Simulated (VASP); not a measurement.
# Li5Mg (P-62m) in VASP: further runs

Li5Mg is run at these levels: PBEsol; tasks: relaxation of cell and atoms.

Everything below comes from runs of VASP 6.6.1. Logs are shortened: lines on timing, memory, paths and dates and some standing lists are left out, and cuts for length are marked.

### Step 1. The cell of the first run

It takes space group P-62m (No. 189, hexagonal). Conventional cell: a = 5.274 Å, b = 5.274 Å, c = 5.053 Å, α = 90.00°, β = 90.00°, γ = 120.00°. Within 4.0 Å of Li (site symmetry m2m) lie 10 Li at 3.04 to 3.08 Å and 2 Mg at 3.07 Å. Li (site symmetry -6) has 9 Li at 3.05 to 3.08 Å and 3 Mg at 3.05 Å within 4.0 Å. Mg (site symmetry -62m) has 12 Li at 3.05 to 3.07 Å within 4.0 Å.

### Step 2. Relaxation of cell and atoms, PBEsol, target pressure 10 GPa, at which the enthalpy is minimised

Input file INCAR:

```
PREC = Accurate
ENCUT = 600
EDIFF = 1E-6
ISMEAR = 1
SIGMA = 0.1
LREAL = F
LASPH = T
NELM = 80
ALGO = Normal
ISIF = 3
LWAVE = F
LCHARG = F
GGA = PS
IBRION = 2
NSW = 80
EDIFFG = -0.05
PSTRESS = 100.0
```

Input file KPOINTS:

```
Automatic mesh
0
Gamma
  5 5 5
```

Input file POSCAR:

```
Li5Mg
1.0
    5.2741260000      0.0000000000      0.0000000000
   -2.6370630000      4.5675270000      0.0000000000
    0.0000000000      0.0000000000      5.0531990000
Li Mg
5 1
Direct
    0.3322510000      0.0000000000      0.0000000000
    0.6666666667      0.3333333333      0.5000000000
    0.6677490000      0.6677490000      0.0000000000
    0.3333333333      0.6666666667      0.5000000000
    0.0000000000      0.3322510000      0.0000000000
    0.0000000000      0.0000000000      0.5000000000
```

Potentials or basis: VASP PAW PBE potentials, release 64 (Li_sv, Mg).

Launch:

```console
$ cat potpaw_PBE.64/Li_sv/POTCAR potpaw_PBE.64/Mg/POTCAR > POTCAR
$ mpirun -np 1 vasp_std > vasp.out
```

OUTCAR:

```text
PREC = Accurate
   ENCUT = 600
   EDIFF = 1E-6
   ISMEAR = 1
   LREAL = F
   LASPH = T
   NELM = 80
   ISIF = 3
   GGA = PS
   IBRION = 2
   NSW = 80
   EDIFFG = -0.05
   PSTRESS = 100.0

 ion  position               nearest neighbor table
   1  0.332  0.000  0.000-   6 3.07   6 3.07
   2  0.667  0.333  0.500-   6 3.05   6 3.05   6 3.05
   3  0.668  0.668  0.000-   6 3.07   6 3.07
   4  0.333  0.667  0.500-   6 3.05   6 3.05   6 3.05
   5  0.000  0.332  0.000-   6 3.07   6 3.07
   6  0.000  0.000  0.500-   4 3.05   2 3.05   4 3.05   2 3.05   2 3.05   4 3.05   3 3.07   5 3.07
                             3 3.07   5 3.07   1 3.07   1 3.07

  LATTYP: Found a hexagonal cell.
 ALAT       =     5.2741260000
 C/A-ratio  =     0.9581111638

  Lattice vectors:

 A1 = (   5.2741260000,   0.0000000000,   0.0000000000)
 A2 = (  -2.6370630000,   4.5675270000,   0.0000000000)
 A3 = (   0.0000000000,   0.0000000000,   5.0531990000)

Analysis of symmetry for initial positions (statically):
=====================================================================
 Subroutine PRICEL returns:
 Original cell was already a primitive cell.

 Routine SETGRP: Setting up the symmetry group for a
 hexagonal supercell.

 Subroutine GETGRP returns: Found 12 space group operations
 (whereof 12 operations were pure point group operations)
 out of a pool of 24 trial point group operations.

The static configuration has the point symmetry D_3h.

Analysis of symmetry for dynamics (positions and initial velocities):
=====================================================================
 Subroutine PRICEL returns:
 Original cell was already a primitive cell.

 Routine SETGRP: Setting up the symmetry group for a
 hexagonal supercell.

 Subroutine GETGRP returns: Found 12 space group operations
 (whereof 12 operations were pure point group operations)
 out of a pool of 24 trial point group operations.

The dynamic configuration has the point symmetry D_3h.

 Subroutine INISYM returns: Found 12 space group operations
 (whereof 12 operations are pure point group operations),
 and found     1 'primitive' translations

----------------------------------------------------------------------------------------

                                     Primitive cell

  volume of cell :     121.7301

  direct lattice vectors                    reciprocal lattice vectors
     5.274126000  0.000000000  0.000000000     0.189604875  0.109468428  0.000000000
    -2.637063000  4.567527000  0.000000000     0.000000000  0.218936856  0.000000000
     0.000000000  0.000000000  5.053199000     0.000000000  0.000000000  0.197894443

  length of vectors
     5.274126000  5.274125914  5.053199000     0.218936852  0.218936856  0.197894443

  position of ions in fractional coordinates (direct lattice)
     0.332251000  0.000000000  0.000000000
     0.666666667  0.333333333  0.500000000
     0.667749000  0.667749000  0.000000000
     0.333333333  0.666666667  0.500000000
     0.000000000  0.332251000  0.000000000
     0.000000000  0.000000000  0.500000000

  ion indices of the primitive-cell ions
   primitive index   ion index
                 1           1
                 2           2
                 3           3
                 4           4
                 5           5
                 6           6

----------------------------------------------------------------------------------------

 KPOINTS: Automatic mesh

Automatic generation of k-mesh.
 Grid dimensions read from file:
 generate k-points for:    5    5    5

 Generating k-lattice:

  Cartesian coordinates                     Fractional coordinates (reciprocal lattice)
     0.037920975  0.021893686  0.000000000     0.200000000  0.000000000  0.000000000
     0.000000000  0.043787371  0.000000000     0.000000000  0.200000000  0.000000000
     0.000000000  0.000000000  0.039578889     0.000000000  0.000000000  0.200000000

  Length of vectors
     0.043787370  0.043787371  0.039578889

  Shift w.r.t. Gamma in fractional coordinates (k-lattice)
     0.000000000  0.000000000  0.000000000

 Subroutine IBZKPT returns following result:
 ===========================================

 Found     15 irreducible k-points:

 Following reciprocal coordinates:
            Coordinates               Weight
  0.000000  0.000000  0.000000      1.000000
  0.200000  0.000000  0.000000      6.000000
  0.400000  0.000000  0.000000      6.000000
  0.200000  0.200000  0.000000      6.000000
  0.400000  0.200000  0.000000      6.000000
  0.000000  0.000000  0.200000      2.000000
  0.200000  0.000000  0.200000     12.000000
  0.400000  0.000000  0.200000     12.000000
  0.200000  0.200000  0.200000     12.000000
  0.400000  0.200000  0.200000     12.000000
  0.000000  0.000000  0.400000      2.000000
  0.200000  0.000000  0.400000     12.000000
  0.400000  0.000000  0.400000     12.000000
  0.200000  0.200000  0.400000     12.000000
  0.400000  0.200000  0.400000     12.000000
   k-points           NKPTS =     15   k-points in BZ     NKDIM =     15   number of bands    NBANDS=     12
   number of dos      NEDOS =    301   number of ions     NIONS =      6
   total plane-waves  NPLWV =  70560
   dimension x,y,z NGX =    42 NGY =   42 NGZ =   40
   dimension x,y,z NGXF=    84 NGYF=   84 NGZF=   80
   ions per type =               5   1
   NGX,Y,Z   is equivalent  to a cutoff of  13.24, 13.24, 13.16 a.u.
   NGXF,Y,Z  is equivalent  to a cutoff of  26.48, 26.48, 26.32 a.u.
 SYSTEM =  unknown system
   PREC   = accura    normal or accurate (medium, high low for compatibility)
   ISTART =      0    job   : 0-new  1-cont  2-samecut
   ICHARG =      2    charge: 1-file 2-atom 10-const
   ISPIN  =      1    spin polarized calculation?
   LNONCOLLINEAR =      F non collinear calculations
   LSORBIT =      F    spin-orbit coupling
   LASPH  =      T    aspherical Exc in radial PAW
   ENCUT  =  600.0 eV  44.10 Ry    6.64 a.u.  10.53 10.53 10.09*2*pi/ulx,y,z
   NELM   =     80;   NELMIN=  2; NELMDL= -5     # of ELM steps
   EDIFF  = 0.1E-05   stopping-criterion for ELM
   LREAL  =      F    real-space projection
   EDIFFG = -.5E-01   stopping-criterion for IOM
   NSW    =     80    number of steps for IOM
   IBRION =      2    ionic relax: 0-MD 1-quasi-New 2-CG
   NFREE  =      1    steps in history (QN), initial steepest desc. (CG)
   ISIF   =      3    stress and relaxation
   ISYM   =      2    0-nonsym 1-usesym 2-fastsym
   POTIM  = 0.5000    time-step for ionic-motion
   TEBEG  =    0.0;   TEEND  =   0.0 temperature during run
   PSTRESS=  100.0 pullay stress
   NELECT =      17.0000    total number of electrons
   NUPDOWN=      -1.0000    fix difference up-down
   EMIN   =  10.00;   EMAX   =-10.00  energy-range for DOS
   EFERMI =   0.00;   METHOD = LEGACY
   ISMEAR =     1;   SIGMA  =   0.10  broadening in eV -4-tet -1-fermi 0-gaus
   EFERMI_NEDOS =   21; number of points for ismear=-14 and -15
   IALGO  =     38    algorithm
   IMIX   =      4    mixing-type and parameters
     AMIX     =   0.40;   BMIX     =  1.00
     AMIX_MAG =   1.60;   BMIX_MAG =  1.00
  volume/ion in A,a.u.               =      20.29       136.91
  Fermi-wavevector in a.u.,A,eV,Ry     =   0.849360  1.605058  9.815411  0.721412
  Thomas-Fermi vector in A             =   1.965168
   LORBIT       =      0    0 simple, 1 ext, 2 COOP (PROOUT), +10 PAW based schemes
   GGA     = PS    functional components
   LHFCALC =     F    Hartree Fock is set to
   AEXX    =    0.0000 exact exchange contribution
   IVDW    =     0    specifies the selected vdW correction
   LEPSILON=     F    determine dielectric tensor
   LRPA    =     F    only Hartree local field effects (RPA)
 conjugate gradient relaxation of ions
 non-spin polarized calculation
 Methfessel and Paxton  Order N= 1 SIGMA  =   0.10
  energy-cutoff  :      600.00
  volume of cell :      121.73
 maximum number of plane-waves:      4088
 NGX is ok and might be reduce to    42
   NGX = 21   NGY = 21   NGZ = 21

--------------------------------------- Ionic step        1  -------------------------------------------

 number of electron      17.0000039 magnetization

 Free energy of the ion-electron system (eV)
  ---------------------------------------------------
  ext. energy  EPLUGINS =         0.00000000
  ---------------------------------------------------
  free energy    TOTEN  =       -11.71185685 eV

  energy without entropy =      -11.71189376  energy(sigma->0) =      -11.71186916

------------------------ aborting loop because EDIFF is reached ----------------------------------------

  FORCE on cell =-STRESS in cart. coord.  units (eV):
  Direction    XX          YY          ZZ          XY          YZ          ZX
  --------------------------------------------------------------------------------------
  -------------------------------------------------------------------------------------
  Total       -0.1991729     -0.1991729     -0.2677733      0.0000000      0.0000000      0.0000000
  in kB       -2.6214570     -2.6214569     -3.5243562      0.0000000      0.0000000      0.0000000
  external PRESSURE =    -102.9224234 kB  Pullay stress =     100.0000000 kB

 VOLUME and BASIS-vectors are now :
 -----------------------------------------------------------------------------
  energy-cutoff  :      600.00
  volume of cell :      121.73
      direct lattice vectors                 reciprocal lattice vectors
     5.274126000  0.000000000  0.000000000     0.189604875  0.109468428  0.000000000
    -2.637063000  4.567527000  0.000000000     0.000000000  0.218936856  0.000000000
     0.000000000  0.000000000  5.053199000     0.000000000  0.000000000  0.197894443
[... 12 lines left out ...]
  FREE ENERGIE OF THE ION-ELECTRON SYSTEM (eV)
  ---------------------------------------------------
  free  energy   TOTEN  =       -11.7118568534 eV

  energy  without entropy=      -11.7118937629  energy(sigma->0) =      -11.71186916

  enthalpy is  TOTEN    =        -4.1140640942 eV   P V=        7.5977927592

--------------------------------------- Ionic step        2  -------------------------------------------

 number of electron      16.9999990 magnetization

 E-fermi :   1.8049     XC(G=0):  -7.8984

 val. band max:        1.4643512923   @ k =   0.2000   0.0000   0.0000
 cond. band min:       1.8084537379   @ k =   0.2000   0.0000   0.4000
 fundamental gap:      0.3441024455
 Fermi energy:         1.8048674192

 k-point     1 :       0.0000    0.0000    0.0000
  band No.  band energies     occupation
      1     -43.8638      2.00000
      2     -43.8303      2.00000
      3     -43.8303      2.00000
      4     -43.7155      2.00000
      5     -43.6956      2.00000
      6      -3.0557      2.00000
      7       1.1482      2.00000
      8       2.7459     -0.00000
      9       2.7459     -0.00000
     10       3.3948     -0.00000
     11       3.7914     -0.00000
     12       3.7914     -0.00000

 k-point     2 :       0.2000    0.0000    0.0000
  band No.  band energies     occupation
      1     -43.8601      2.00000
      2     -43.8327      2.00000
      3     -43.8317      2.00000
      4     -43.7138      2.00000
      5     -43.6973      2.00000
      6      -2.8223      2.00000
      7       1.0426      2.00000
      8       1.4644      2.00002
      9       1.8704      0.11351
     10       2.9785     -0.00000
     11       4.3965      0.00000
     12       4.7281      0.00000
[... 394 lines left out ...]
  FREE ENERGIE OF THE ION-ELECTRON SYSTEM (eV)
  ---------------------------------------------------
  free  energy   TOTEN  =       -10.9365250632 eV

  energy  without entropy=      -10.9322665281  energy(sigma->0) =      -10.93510555

  enthalpy is  TOTEN    =        -5.5171768618 eV   P V=        5.4193482013

--------------------------------------- Ionic step        7  -------------------------------------------

 number of electron      16.9999997 magnetization

 Free energy of the ion-electron system (eV)
  ---------------------------------------------------
  ext. energy  EPLUGINS =         0.00000000
  ---------------------------------------------------
  free energy    TOTEN  =       -10.93210947 eV

  energy without entropy =      -10.92740501  energy(sigma->0) =      -10.93054132

 E-fermi :   2.3931     XC(G=0):  -8.3239

 val. band max:        1.9809181532   @ k =   0.2000   0.0000   0.0000
 cond. band min:       2.4305123810   @ k =   0.2000   0.0000   0.0000
 fundamental gap:      0.4495942278
 Fermi energy:         2.3930585699

 k-point     1 :       0.0000    0.0000    0.0000
  band No.  band energies     occupation
      1     -43.0673      2.00000
      2     -43.0074      2.00000
      3     -43.0074      2.00000
      4     -42.9095      2.00000
      5     -42.8782      2.00000
      6      -2.7102      2.00000
      7       1.6336      2.00000
      8       3.3588     -0.00000
      9       3.3588     -0.00000
     10       4.4025      0.00000
     11       4.6090      0.00000
     12       4.6090      0.00000

 k-point     2 :       0.2000    0.0000    0.0000
  band No.  band energies     occupation
      1     -43.0608      2.00000
      2     -43.0116      2.00000
      3     -43.0096      2.00000
      4     -42.9068      2.00000
      5     -42.8808      2.00000
      6      -2.4656      2.00000
      7       1.6223      2.00000
      8       1.9809      2.00000
      9       2.4305      0.41268
     10       3.7709     -0.00000
     11       5.4121      0.00000
     12       5.6373      0.00000
[... 215 lines left out ...]
 POSITION                                       TOTAL-FORCE (eV/Angst)
 -----------------------------------------------------------------------------------
      1.61328      0.00000     -0.00000         0.029286      0.000000     -0.000000
      2.35556      1.35998      2.25248        -0.000000      0.000000      0.000000
      1.54892      2.68281      4.50495        -0.014643     -0.025363      0.000000
     -0.00000      2.71997      2.25248        -0.000000     -0.000000      0.000000
     -0.80664      1.39714      4.50495        -0.014643      0.025363      0.000000
     -0.00000      0.00000      2.25248        -0.000000      0.000000      0.000000
 -----------------------------------------------------------------------------------
    total drift:                                0.000000      0.000001     -0.000000

  FREE ENERGIE OF THE ION-ELECTRON SYSTEM (eV)
  ---------------------------------------------------
  free  energy   TOTEN  =       -10.9321094747 eV

  energy  without entropy=      -10.9274050106  energy(sigma->0) =      -10.93054132

  enthalpy is  TOTEN    =        -5.5275657108 eV   P V=        5.4045437639

 reached required accuracy - stopping structural energy minimisation
```

Run time: 85 s. Hardware: 1 thread of Intel Xeon Platinum 8375C at 2.90GHz (Ice Lake), shared host; peak memory 0.27 GiB.

What came out:

| Item | Value |
| --- | --- |
| Free energy | -10.9321 eV |
| Relaxed volume | 14.43 Å³/atom |
| Relaxed cell | a = 4.711 Å, b = 4.711 Å, c = 4.505 Å, α = 90.00°, β = 90.00°, γ = 120.00° |
| Space group after relaxing (to 0.1 Å) | P-62m (No. 189) |
| Energy change on relaxing (the run minimises the enthalpy) | +130.0 meV/atom |
| Ionic steps | 7 |
| Pressure after relaxing | 9.8 GPa |
| Largest force after relaxing | 0.029 eV/Å |
| Band gap on the k mesh | zero (an odd number of electrons rules out a gap without spin polarisation) |

Forces on the atoms (eV/Å):
```
Li   0.029  0.000  0.000
Li   0.000  0.000  0.000
Li  -0.015 -0.025  0.000
Li   0.000  0.000  0.000
Li  -0.015  0.025  0.000
Mg   0.000  0.000  0.000
```

Stress tensor (GPa, compression positive):
```
9.89 0.00 0.00
0.00 9.89 0.00
0.00 0.00 9.68
```

Step by step:
```
step  energy change (eV)  largest force (eV/Å)  pressure (GPa)  volume (Å³)
   1              0.0000                0.0193           -0.29       121.73
   2              0.2200                0.1170            4.20       100.18
   3              0.6433                0.1929            8.56        89.25
   4              0.8163                0.2179           10.15        86.28
   5              0.7771                0.2124            9.78        86.91
   6              0.7753                0.1642            9.79        86.83
   7              0.7797                0.0293            9.82        86.59
```

Final structure:
```cif
data_structure
_symmetry_space_group_name_H-M 'P 1'
_symmetry_Int_Tables_number 1
_cell_length_a 4.7111
_cell_length_b 4.7111
_cell_length_c 4.5050
_cell_angle_alpha 90.000
_cell_angle_beta 90.000
_cell_angle_gamma 120.000
_cell_volume 86.59
loop_
_atom_site_label
_atom_site_type_symbol
_atom_site_fract_x
_atom_site_fract_y
_atom_site_fract_z
_atom_site_occupancy
Li1 Li 0.34244 0.00000 0.00000 1
Li2 Li 0.66667 0.33333 0.50000 1
Li3 Li 0.65756 0.65756 0.00000 1
Li4 Li 0.33333 0.66667 0.50000 1
Li5 Li 0.00000 0.34244 0.00000 1
Mg1 Mg 0.00000 0.00000 0.50000 1
```

Caveat: the cutoff is under 1.25 times the usual one of these potentials, so pressure, stress and relaxed cells hold a basis-set (Pulay) error; the cell is relaxed towards a set pressure, so the run minimises the enthalpy, not the energy; the volume moved by over 15 % at a fixed basis, so the end points are rough; the PAW data sets were made with another functional, which shifts forces and pressure a little; the relaxation stopped at a loose force limit of 0.05 eV/Å, so its end isn't a converged minimum.

(Part 1 of 2 ends here.)

The gap in the log of VASP goes by the Fermi energy; the results here count the filled bands.